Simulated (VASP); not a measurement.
# Si: convergence, energy and pressure at two fixed cells

Si, R-3m (no. 166), 2 atoms in the cell. LAK; PAW potentials Si (PBE set). VASP 6.6.1.

Wanted: energy difference within 1 meV/atom; pressure within 0.1 GPa; forces within 0.005 eV/Å; gap on the mesh within 0.01 eV.

Second cell: the displaced cell, volume scaled by 1.03.

The series start from ENCUT (eV): 520; k mesh: 6 x 6 x 6; PREC and ADDGRID: Accurate; LASPH: yes; LMAXTAU: 6; EDIFF (eV): 1e-7; ALGO and mixing: Normal; LREAL: no; GGA_COMPAT: no. Each series keeps the choices made before it, and each single choice may use up half of a tolerance. Times cover all steps of a run.

## ENCUT (eV)

| ENCUT (eV) | Energy difference (meV/atom) | Pressure (GPa) | Forces, largest deviation (eV/Å) | Gap on the mesh (eV) | Time (s) |
|---|---|---|---|---|---|
| 300 | 1.0 | 1.07 | 0.0001 | 0.955 | 53 |
| 350 | 1.1 | 1.13 | 0.0003 | 0.953 | 54 |
| 400 | 1.1 | 1.16 | 0.0002 | 0.952 | 102 |
| 450 | 1.1 | 1.16 | 0.0001 | 0.952 | 102 |
| 520 | 1.1 | 1.16 | 0.0002 | 0.952 | 131 |
| 600 | 1.1 | 1.17 | 0.0002 | 0.952 | 123 |
| 700 | 1.1 | 1.18 | 0.0001 | 0.952 | 201 |
| 800 | 1.1 | 1.18 | 0.0001 | 0.952 | 179 |
| 900 (reference) | 1.1 | 1.18 | 0.0000 | 0.953 | 231 |

Chosen: 350, the loosest value from which every tighter one stays within half of the tolerance.

## k mesh

| k mesh | Energy difference (meV/atom) | Pressure (GPa) | Forces, largest deviation (eV/Å) | Gap on the mesh (eV) | Time (s) |
|---|---|---|---|---|---|
| 4 x 4 x 4 | -0.7 | 1.64 | 0.0122 | 0.931 | 42 |
| 6 x 6 x 6 | 1.1 | 1.13 | 0.0018 | 0.953 | 54 |
| 8 x 8 x 8 | 1.2 | 1.07 | 0.0003 | 0.887 | 77 |
| 10 x 10 x 10 (reference) | 1.3 | 1.07 | 0.0000 | 0.860 | 79 |

Chosen: 10 x 10 x 10; the next looser run is off by more than half of the tolerance, so convergence isn't shown beyond this value.

## PREC and ADDGRID

| PREC and ADDGRID | Energy difference (meV/atom) | Pressure (GPa) | Forces, largest deviation (eV/Å) | Gap on the mesh (eV) | Time (s) |
|---|---|---|---|---|---|
| Low | 1.5 | 1.00 | 0.0181 | 0.865 | 50 |
| Normal | 1.4 | 1.20 | 0.0059 | 0.859 | 50 |
| Accurate | 1.3 | 1.07 | 0.0000 | 0.860 | 79 |
| Accurate, ADDGRID (reference) | 1.3 | 1.07 | 0.0000 | 0.860 | 69 |

Chosen: Accurate.

## LASPH

| LASPH | Energy difference (meV/atom) | Pressure (GPa) | Forces, largest deviation (eV/Å) | Gap on the mesh (eV) | Time (s) |
|---|---|---|---|---|---|
| no | 1.3 | 1.07 | 0.0013 | 0.859 | 58 |
| yes (reference) | 1.3 | 1.07 | 0.0000 | 0.860 | 79 |

Chosen: no.

## LMAXTAU

| LMAXTAU | Energy difference (meV/atom) | Pressure (GPa) | Forces, largest deviation (eV/Å) | Gap on the mesh (eV) | Time (s) |
|---|---|---|---|---|---|
| 0 | 1.3 | 1.07 | 0.0000 | 0.859 | 58 |
| 2 | 1.3 | 1.07 | 0.0000 | 0.859 | 60 |
| 4 | 1.3 | 1.07 | 0.0000 | 0.859 | 60 |
| 6 | 1.3 | 1.07 | 0.0000 | 0.859 | 58 |
| 8 (reference) | 1.3 | 1.07 | 0.0000 | 0.859 | 60 |

Chosen: 0.

## EDIFF (eV)

| EDIFF (eV) | Energy difference (meV/atom) | Pressure (GPa) | Forces, largest deviation (eV/Å) | Gap on the mesh (eV) | Time (s) |
|---|---|---|---|---|---|
| 0.0001 | 1.6 | 3.10 | 0.0050 | 0.877 | 35 |
| 1e-5 | 1.3 | 1.04 | 0.0003 | 0.854 | 42 |
| 1e-6 | 1.3 | 0.98 | 0.0004 | 0.856 | 45 |
| 1e-7 | 1.3 | 1.07 | 0.0000 | 0.859 | 58 |
| 1e-8 (reference) | 1.3 | 1.07 | 0.0000 | 0.859 | 73 |

Chosen: 1e-7.

## ALGO and mixing

| ALGO and mixing | Energy difference (meV/atom) | Pressure (GPa) | Forces, largest deviation (eV/Å) | Gap on the mesh (eV) | Time (s) |
|---|---|---|---|---|---|
| Normal | 1.3 | 1.07 | 0.0000 | 0.859 | 58 |
| Fast | 1.3 | 1.07 | 0.0000 | 0.859 | 86 |
| All | 1.3 | 1.07 | 0.0000 | 0.859 | 62 |
| Damped, TIME 0.4 | 1.3 | 1.07 | 0.0000 | 0.859 | 69 |
| Normal, LMIXTAU off | 1.3 | 1.07 | 0.0000 | 0.859 | 48 |

Chosen: Normal; no other choice that stays within half of the tolerance saves 30 % of the time.

## LREAL

| LREAL | Energy difference (meV/atom) | Pressure (GPa) | Forces, largest deviation (eV/Å) | Gap on the mesh (eV) | Time (s) |
|---|---|---|---|---|---|
| no | 1.3 | 1.07 | 0.0000 | 0.859 | 58 |
| Auto | 1.3 | 1.08 | 0.0002 | 0.859 | 82 |

Chosen: no.

## GGA_COMPAT

| GGA_COMPAT | Energy difference (meV/atom) | Pressure (GPa) | Forces, largest deviation (eV/Å) | Gap on the mesh (eV) | Time (s) |
|---|---|---|---|---|---|
| no | 1.3 | 1.07 | 0.0000 | 0.859 | 58 |
| yes | 1.3 | 1.07 | 0.0000 | 0.859 | 65 |

Chosen: no.

## All choices together

| Input | Energy difference (meV/atom) | Pressure (GPa) | Forces, largest deviation (eV/Å) | Gap on the mesh (eV) | Time (s) |
|---|---|---|---|---|---|
| program defaults, coarse mesh (naive) | -1.2 | 1.35 | 0.0010 | 0.932 | 3.8 |
| chosen settings | 1.3 | 1.07 | 0.0017 | 0.859 | 58 |
| reference settings throughout | 1.3 | 1.11 | 0.0000 | 0.860 | 568 |

The chosen settings stay within the tolerance of the reference run, but the reference itself isn't shown to be converged in: k mesh.

Values of the reference run: Forces: 0.389, 0.389, 0.389, -0.389, -0.389, -0.389 eV/Å.

## The input

INCAR:
```
SYSTEM = Si
PREC = Accurate
ENCUT = 350
EDIFF = 1E-7
ISMEAR = 0
SIGMA = 0.02
LREAL = .False.
LASPH = .False.
GGA_COMPAT = .False.
ALGO = Normal
NELM = 150
ISIF = 2
LWAVE = .False.
LCHARG = .False.
METAGGA = LAK
LMIXTAU = .True.
NBANDS = 11
KPAR = 4
LMAXTAU = 0
```

KPOINTS:
```
Automatic mesh
0
Gamma
  10 10 10
  0 0 0
```

POSCAR.step1:
```
Si
1.0
    0.0000000000      2.7488019609      2.7488019609
    2.7488019609      0.0000000000      2.7488019609
    2.7488019609      2.7488019609      0.0000000000
Si
2
Direct
    0.5000000000      0.5000000000      0.5000000000
    0.7553029200      0.7553029200      0.7553029200
```

POSCAR.step2:
```
Si
1.0
    0.0000000000      2.7218511865      2.7218511865
    2.7218511865      0.0000000000      2.7218511865
    2.7218511865      2.7218511865      0.0000000000
Si
2
Direct
    0.5000000000      0.5000000000      0.5000000000
    0.7553029200      0.7553029200      0.7553029200
```

Commands (each step's output is kept before the next begins):
```
cat potpaw_PBE.64/Si/POTCAR > POTCAR
cp POSCAR.step1 POSCAR
mpirun -np 4 vasp_std > vasp.out
rm WAVECAR CHG
cp POSCAR.step2 POSCAR
mpirun -np 4 vasp_std > vasp.out
```

Limits: One atom is displaced by 0.05 Å on purpose; pressure, forces and gap belong to that cell (POSCAR.step2), and the energy difference is that of POSCAR.step1 less this one; LMAXTAU acts only with LASPH = .TRUE., so its series here tests nothing.

The chosen input took VASP 6.6.1 58 s on 4 cores (Intel Xeon Platinum 8259CL @ 2.50GHz (Skylake/Cascade Lake)), a shared host.

## An input that fails: few steps

The electronic loop stops at its limit of 5 steps.

Changes against the starting input:
```
- NELM = 150
+ NELM = 5
```
